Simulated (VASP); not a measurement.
# RbBiO3 (P4/mmm) in VASP: further runs, part 2 of 3

VASP 6.6.1.

### 3 Single point, PBEsol

This run uses another cell than the first one, of 15.20 Å³/atom, 1.017 times its volume.

INCAR

```
PREC = Accurate
ENCUT = 520
EDIFF = 1E-6
ISMEAR = -1
SIGMA = 0.02
LREAL = False
LASPH = True
NELM = 100
ALGO = Normal
ISIF = 2
LWAVE = False
LCHARG = False
GGA = PS
NBANDS = 29
```

KPOINTS

```
regular mesh
0
Gamma
  6 6 6
```

POSCAR

```
RbBiO3
1.0
    4.2598220000      0.0000000000      0.0000000000
    0.0000000000      4.2598220000      0.0000000000
    0.0000000000      0.0000000000      4.1888249667
Rb Bi O
1 1 3
Direct
    0.0000000000      0.0000000000      0.0000000000
    0.5000000000      0.5000000000      0.5000000000
    0.5000000000      0.5000000000      0.0000000000
    0.5000000000      0.0000000000      0.5000000000
    0.0000000000      0.5000000000      0.5000000000
```

Potentials or basis: VASP PAW PBE potentials, release 64 (Rb_sv, Bi_d, O).

The run is started by

```
$ cat potpaw_PBE.64/Rb_sv/POTCAR potpaw_PBE.64/Bi_d/POTCAR potpaw_PBE.64/O/POTCAR > POTCAR
$ mpirun -np 1 vasp_std > vasp.out
```

OUTCAR:

```text
PREC = Accurate
   ENCUT = 520
   EDIFF = 1E-6
   ISMEAR = -1
   LREAL = False
   LASPH = True
   NELM = 100
   ISIF = 2
   GGA = PS

 ion  position               nearest neighbor table
   1  0.000  0.000  0.000-   4 2.99   5 2.99   4 2.99   5 2.99   5 2.99   5 2.99   4 2.99   4 2.99
                             3 3.01   3 3.01   3 3.01   3 3.01   2 3.67   2 3.67   2 3.67   2 3.67
   2  0.500  0.500  0.500-   3 2.09   3 2.09   5 2.13   4 2.13   4 2.13   5 2.13   1 3.67   1 3.67
                             1 3.67   1 3.67   1 3.67   1 3.67   1 3.67   1 3.67
   3  0.500  0.500  0.000-   2 2.09   2 2.09   1 3.01   1 3.01   1 3.01   1 3.01
   4  0.500  0.000  0.500-   2 2.13   2 2.13   1 2.99   1 2.99   1 2.99   1 2.99
   5  0.000  0.500  0.500-   2 2.13   2 2.13   1 2.99   1 2.99   1 2.99   1 2.99

  LATTYP: Found a simple tetragonal cell.
 ALAT       =     4.2598220000
 C/A-ratio  =     0.9833333333

  Lattice vectors:

 A1 = (   4.2598220000,   0.0000000000,   0.0000000000)
 A2 = (   0.0000000000,   4.2598220000,   0.0000000000)
 A3 = (   0.0000000000,   0.0000000000,   4.1888249667)

Analysis of symmetry for initial positions (statically):
=====================================================================
 Subroutine PRICEL returns:
 Original cell was already a primitive cell.

 Routine SETGRP: Setting up the symmetry group for a
 simple tetragonal supercell.

 Subroutine GETGRP returns: Found 16 space group operations
 (whereof 16 operations were pure point group operations)
 out of a pool of 16 trial point group operations.

The static configuration has the point symmetry D_4h.

Analysis of symmetry for dynamics (positions and initial velocities):
=====================================================================
 Subroutine PRICEL returns:
 Original cell was already a primitive cell.

 Routine SETGRP: Setting up the symmetry group for a
 simple tetragonal supercell.

 Subroutine GETGRP returns: Found 16 space group operations
 (whereof 16 operations were pure point group operations)
 out of a pool of 16 trial point group operations.

The dynamic configuration has the point symmetry D_4h.

 Subroutine INISYM returns: Found 16 space group operations
 (whereof 16 operations are pure point group operations),
 and found     1 'primitive' translations

----------------------------------------------------------------------------------------

                                     Primitive cell

  volume of cell :      76.0108

  direct lattice vectors                    reciprocal lattice vectors
     4.259822000  0.000000000  0.000000000     0.234751593  0.000000000  0.000000000
     0.000000000  4.259822000  0.000000000     0.000000000  0.234751593  0.000000000
     0.000000000  0.000000000  4.188824967     0.000000000  0.000000000  0.238730433

  length of vectors
     4.259822000  4.259822000  4.188824967     0.234751593  0.234751593  0.238730433

  position of ions in fractional coordinates (direct lattice)
     0.000000000  0.000000000  0.000000000
     0.500000000  0.500000000  0.500000000
     0.500000000  0.500000000  0.000000000
     0.500000000  0.000000000  0.500000000
     0.000000000  0.500000000  0.500000000
[... 32 lines left out ...]

 Found     40 irreducible k-points:

 Following reciprocal coordinates:
            Coordinates               Weight
  0.000000  0.000000  0.000000      1.000000
  0.166667  0.000000  0.000000      4.000000
  0.333333  0.000000  0.000000      4.000000
  0.500000  0.000000  0.000000      2.000000
  0.166667  0.166667  0.000000      4.000000
  0.333333  0.166667  0.000000      8.000000
[... 16 lines left out ...]
  0.333333  0.000000  0.333333      8.000000
  0.500000  0.000000  0.333333      4.000000
 [... further k-points ...]
   k-points           NKPTS =     40   k-points in BZ     NKDIM =     40   number of bands    NBANDS=     29
   number of dos      NEDOS =    301   number of ions     NIONS =      5
   total plane-waves  NPLWV =  32768
   dimension x,y,z NGX =    32 NGY =   32 NGZ =   32
   dimension x,y,z NGXF=    64 NGYF=   64 NGZF=   64
   ions per type =               1   1   3
   NGX,Y,Z   is equivalent  to a cutoff of  12.49, 12.49, 12.70 a.u.
   NGXF,Y,Z  is equivalent  to a cutoff of  24.98, 24.98, 25.40 a.u.
 SYSTEM =  unknown system
   PREC   = accura    normal or accurate (medium, high low for compatibility)
   ISTART =      0    job   : 0-new  1-cont  2-samecut
   ICHARG =      2    charge: 1-file 2-atom 10-const
   ISPIN  =      1    spin polarized calculation?
   LNONCOLLINEAR =      F non collinear calculations
   LSORBIT =      F    spin-orbit coupling
   LASPH  =      T    aspherical Exc in radial PAW
   ENCUT  =  520.0 eV  38.22 Ry    6.18 a.u.   7.92  7.92  7.79*2*pi/ulx,y,z
   NELM   =    100;   NELMIN=  2; NELMDL= -5     # of ELM steps
   EDIFF  = 0.1E-05   stopping-criterion for ELM
   LREAL  =      F    real-space projection
   EDIFFG = 0.1E-04   stopping-criterion for IOM
   NSW    =      0    number of steps for IOM
   IBRION =     -1    ionic relax: 0-MD 1-quasi-New 2-CG
   NFREE  =      0    steps in history (QN), initial steepest desc. (CG)
   ISIF   =      2    stress and relaxation
   ISYM   =      2    0-nonsym 1-usesym 2-fastsym
   POTIM  = 0.5000    time-step for ionic-motion
   TEBEG  =    0.0;   TEEND  =   0.0 temperature during run
   PSTRESS=    0.0 pullay stress
   NELECT =      42.0000    total number of electrons
   NUPDOWN=      -1.0000    fix difference up-down
   EMIN   =  10.00;   EMAX   =-10.00  energy-range for DOS
   EFERMI =   0.00;   METHOD = LEGACY
   ISMEAR =    -1;   SIGMA  =   0.02  broadening in eV -4-tet -1-fermi 0-gaus
   EFERMI_NEDOS =   21; number of points for ismear=-14 and -15
   IALGO  =     38    algorithm
   IMIX   =      4    mixing-type and parameters
     AMIX     =   0.40;   BMIX     =  1.00
     AMIX_MAG =   1.60;   BMIX_MAG =  1.00
  volume/ion in A,a.u.               =      15.20       102.59
  Fermi-wavevector in a.u.,A,eV,Ry     =   1.343382  2.538624 24.554100  1.804675
  Thomas-Fermi vector in A             =   2.471460
   LORBIT       =      0    0 simple, 1 ext, 2 COOP (PROOUT), +10 PAW based schemes
   GGA     = PS    functional components
   LHFCALC =     F    Hartree Fock is set to
   AEXX    =    0.0000 exact exchange contribution
   IVDW    =     0    specifies the selected vdW correction
   LEPSILON=     F    determine dielectric tensor
   LRPA    =     F    only Hartree local field effects (RPA)
 non-spin polarized calculation
  energy-cutoff  :      520.00
  volume of cell :       76.01
 maximum number of plane-waves:      2068
 NGX is ok and might be reduce to    32
   NGX = 15   NGY = 15   NGZ = 15

 number of electron      41.9999998 magnetization

 Free energy of the ion-electron system (eV)
  ---------------------------------------------------
  ext. energy  EPLUGINS =         0.00000000
  ---------------------------------------------------
  free energy    TOTEN  =       -26.47486428 eV

  energy without entropy =      -26.47178592  energy(sigma->0) =      -26.47332510

 E-fermi :   2.6485     XC(G=0): -10.6515

 val. band max:        2.6404831307   @ k =   0.3333   0.3333   0.5000
 cond. band min:       2.6618143912   @ k =   0.5000   0.3333   0.3333
 fundamental gap:      0.0213312605
 Fermi energy:         2.6485216375

 k-point     1 :       0.0000    0.0000    0.0000
  band No.  band energies     occupation
      1     -20.8466      2.00000
      2     -19.6024      2.00000
      3     -19.5128      2.00000
      4     -18.9066      2.00000
      5     -18.9034      2.00000
      6     -18.9034      2.00000
[... 757 lines left out ...]
     28      13.6125      0.00000
     29      13.6171      0.00000

 [... further k-points ...]

------------------------ aborting loop because EDIFF is reached ----------------------------------------

  FORCE on cell =-STRESS in cart. coord.  units (eV):
  Direction    XX          YY          ZZ          XY          YZ          ZX
  --------------------------------------------------------------------------------------
  -------------------------------------------------------------------------------------
  Total        0.3227847      0.3227847      2.0991129      0.0000000     -0.0000000      0.0000000
  in kB        6.8037510      6.8037510     44.2457204      0.0000000     -0.0000000      0.0000000
  external PRESSURE =      19.2844075 kB  Pullay stress =       0.0000000 kB

 VOLUME and BASIS-vectors are now :
 -----------------------------------------------------------------------------
  energy-cutoff  :      520.00
  volume of cell :       76.01
      direct lattice vectors                 reciprocal lattice vectors
     4.259822000  0.000000000  0.000000000     0.234751593  0.000000000  0.000000000
     0.000000000  4.259822000  0.000000000     0.000000000  0.234751593  0.000000000
     0.000000000  0.000000000  4.188824967     0.000000000  0.000000000  0.238730433

 POSITION                                       TOTAL-FORCE (eV/Angst)
 -----------------------------------------------------------------------------------
      0.00000      0.00000      0.00000         0.000000      0.000000      0.000000
      2.12991      2.12991      2.09441         0.000000      0.000000      0.000000
      2.12991      2.12991      0.00000         0.000000      0.000000      0.000000
      2.12991      0.00000      2.09441         0.000000      0.000000      0.000000
      0.00000      2.12991      2.09441         0.000000      0.000000      0.000000
 -----------------------------------------------------------------------------------
    total drift:                                0.000000     -0.000000     -0.000000

  FREE ENERGIE OF THE ION-ELECTRON SYSTEM (eV)
  ---------------------------------------------------
  free  energy   TOTEN  =       -26.4748642838 eV

  energy  without entropy=      -26.4717859249  energy(sigma->0) =      -26.47332510
```

stdout:

```text
POSCAR found type information on POSCAR RbBiO
 POSCAR found :  3 types and       5 ions
 scaLAPACK will be used
 -----------------------------------------------------------------------------
|                                                                             |
|                                                                             |
|     You enforced a specific xc type in the INCAR file but a different       |
|     I HOPE YOU KNOW WHAT YOU ARE DOING!                                     |
|                                                                             |
 -----------------------------------------------------------------------------

 LDA part: xc-table for (Slater+PW92), standard interpolation
 POSCAR, INCAR and KPOINTS ok, starting setup
 FFT: planning ... GRIDC
 FFT: planning ... GRID_SOFT
 FFT: planning ... GRID
 WAVECAR not read
 entering main loop
```

Wall time 30 s (1 thread of Intel Xeon 6975P-C (Granite Rapids), shared host); peak memory 0.22 GiB.

What came out:

- Free energy: -26.4749 eV
- Pressure: 1.9 GPa
- Band gap on the k mesh: zero (band 21 reaches 2.80 eV, above the bottom of band 22 at 2.10 eV)

Stress tensor (GPa, compression positive):
```
0.68 0.00 0.00
0.00 0.68 0.00
0.00 0.00 4.42
```

Caveat: the PAW data sets were made with another functional, which shifts forces and pressure a little; spin-orbit coupling is left out, which moves the levels of the heavy elements.

### 4 Single point, PBEsol

This run uses another cell than the first one, of 15.72 Å³/atom, 1.052 times its volume.

INCAR

```
SYSTEM = RbBiO3
PREC = Accurate
ENCUT = 520
EDIFF = 1E-6
ISMEAR = -1
SIGMA = 0.02
LREAL = .False.
LASPH = .True.
NELM = 80
ALGO = Normal
ISIF = 2
LWAVE = .False.
LCHARG = .False.
GGA = PS
NBANDS = 29
```

KPOINTS

```
regular mesh
0
Gamma
  6 6 6
  0 0 0
```

Changes to POSCAR since step 3:

```diff
@@ -4,3 +4,3 @@
     0.0000000000      4.2598220000      0.0000000000
-    0.0000000000      0.0000000000      4.1888249667
+    0.0000000000      0.0000000000      4.3308190333
 Rb Bi O
```

Potentials or basis: VASP PAW PBE potentials, release 64 (Rb_sv, Bi_d, O).

The run is started by

```
$ cat potpaw_PBE.64/Rb_sv/POTCAR potpaw_PBE.64/Bi_d/POTCAR potpaw_PBE.64/O/POTCAR > POTCAR
$ mpirun -np 1 vasp_std > vasp.out
```

OUTCAR:

```text
SYSTEM = RbBiO3
   PREC = Accurate
   ENCUT = 520
   EDIFF = 1E-6
   ISMEAR = -1
   LREAL = .False.
   LASPH = .True.
   NELM = 80
   ISIF = 2
   GGA = PS

 ion  position               nearest neighbor table
   1  0.000  0.000  0.000-   3 3.01   3 3.01   3 3.01   3 3.01   5 3.04   4 3.04   5 3.04   5 3.04
                             5 3.04   4 3.04   4 3.04   4 3.04   2 3.71   2 3.71   2 3.71   2 3.71
   2  0.500  0.500  0.500-   4 2.13   5 2.13   4 2.13   5 2.13   3 2.17   3 2.17   1 3.71   1 3.71
                             1 3.71   1 3.71   1 3.71   1 3.71   1 3.71   1 3.71
[... 976 lines left out ...]
  -------------------------------------------------------------------------------------
  Total       -0.2984466     -0.2984466     -1.8069259      0.0000000      0.0000000      0.0000000
  in kB       -6.0844912     -6.0844912    -36.8381645      0.0000000      0.0000000      0.0000000
  external PRESSURE =     -16.3357156 kB  Pullay stress =       0.0000000 kB

 VOLUME and BASIS-vectors are now :
 -----------------------------------------------------------------------------
  energy-cutoff  :      520.00
  volume of cell :       78.59
      direct lattice vectors                 reciprocal lattice vectors
     4.259822000  0.000000000  0.000000000     0.234751593  0.000000000  0.000000000
     0.000000000  4.259822000  0.000000000     0.000000000  0.234751593  0.000000000
     0.000000000  0.000000000  4.330819033     0.000000000  0.000000000  0.230903206

 POSITION                                       TOTAL-FORCE (eV/Angst)
 -----------------------------------------------------------------------------------
      0.00000      0.00000      0.00000         0.000000      0.000000      0.000000
      2.12991      2.12991      2.16541         0.000000      0.000000      0.000000
      2.12991      2.12991      0.00000         0.000000      0.000000      0.000000
      2.12991      0.00000      2.16541         0.000000      0.000000      0.000000
      0.00000      2.12991      2.16541         0.000000      0.000000      0.000000
 -----------------------------------------------------------------------------------
    total drift:                                0.000000     -0.000000     -0.000000

  FREE ENERGIE OF THE ION-ELECTRON SYSTEM (eV)
  ---------------------------------------------------
  free  energy   TOTEN  =       -26.4798656392 eV

  energy  without entropy=      -26.4767274513  energy(sigma->0) =      -26.47829655
```

OSZICAR:

```text
N       E                     dE             d eps       ncg     rms          rms(c)
DAV:   1     0.442220284520E+03    0.44222E+03   -0.22052E+04  2320   0.164E+03
DAV:   2     0.147501265821E+02   -0.42747E+03   -0.40632E+03  2605   0.438E+02
DAV:   3    -0.288623599150E+02   -0.43612E+02   -0.42907E+02  2749   0.144E+02
DAV:   4    -0.305451829454E+02   -0.16828E+01   -0.16749E+01  3390   0.280E+01
DAV:   5    -0.305905165082E+02   -0.45334E-01   -0.45297E-01  3132   0.383E+00    0.119E+01
DAV:   6    -0.265444259290E+02    0.40461E+01   -0.14525E+01  3192   0.468E+01    0.549E+00
DAV:   7    -0.265297339170E+02    0.14692E-01   -0.13838E+00  2613   0.685E+00    0.297E+00
DAV:   8    -0.265024027664E+02    0.27331E-01   -0.29037E-01  2869   0.368E+00    0.122E+00
DAV:   9    -0.264829627829E+02    0.19440E-01   -0.83067E-02  3226   0.179E+00    0.465E-01
DAV:  10    -0.264795404386E+02    0.34223E-02   -0.23171E-02  3268   0.998E-01    0.139E-01
DAV:  11    -0.264798335585E+02   -0.29312E-03   -0.19962E-03  2796   0.309E-01    0.542E-02
DAV:  12    -0.264798660850E+02   -0.32527E-04   -0.12322E-04  3285   0.826E-02    0.195E-02
DAV:  13    -0.264798657941E+02    0.29091E-06   -0.35401E-05  2922   0.442E-02    0.534E-03
DAV:  14    -0.264798656392E+02    0.15487E-06   -0.19698E-06  2324   0.968E-03
   1 F= -.26479866E+02 E0= -.26478297E+02  d E =-.313819E-02
```

Run time: 32 s. Hardware: 1 thread of Intel Xeon 6975P-C (Granite Rapids), shared host; peak memory 0.22 GiB.

What came out:

```
Free energy            : -26.4799 eV
Pressure               : -1.6 GPa
Band gap on the k mesh : zero (band 21 reaches 2.53 eV, above the bottom of band 22 at 1.85 eV)
```

Stress tensor (GPa, compression positive):
```
-0.61  0.00  0.00
 0.00 -0.61  0.00
 0.00  0.00 -3.68
```

Levels at points of the mesh, in eV from the Fermi level:
```tsv
k point	band 19	band 20	band 21	band 22	band 23	band 24
(0.00, 0.00, 0.00)	-0.70	-0.60	-0.54	-0.54	7.04	7.73
(0.50, 0.00, 0.00)	-0.80	-0.78	-0.76	1.74	7.25	9.14
(0.50, 0.50, 0.00)	-0.96	-0.96	0.10	3.54	6.55	6.55
(0.00, 0.00, 0.50)	-0.88	-0.63	-0.63	1.58	7.09	9.02
(0.50, 0.00, 0.50)	-0.98	-0.95	0.11	3.43	6.35	6.62
(0.50, 0.50, 0.50)	0.13	0.14	0.14	4.81	5.01	5.02
```

Caveat: the PAW data sets were made with another functional, which shifts forces and pressure a little; spin-orbit coupling is left out, which moves the levels of the heavy elements.

(Part 2 of 3 ends here.)
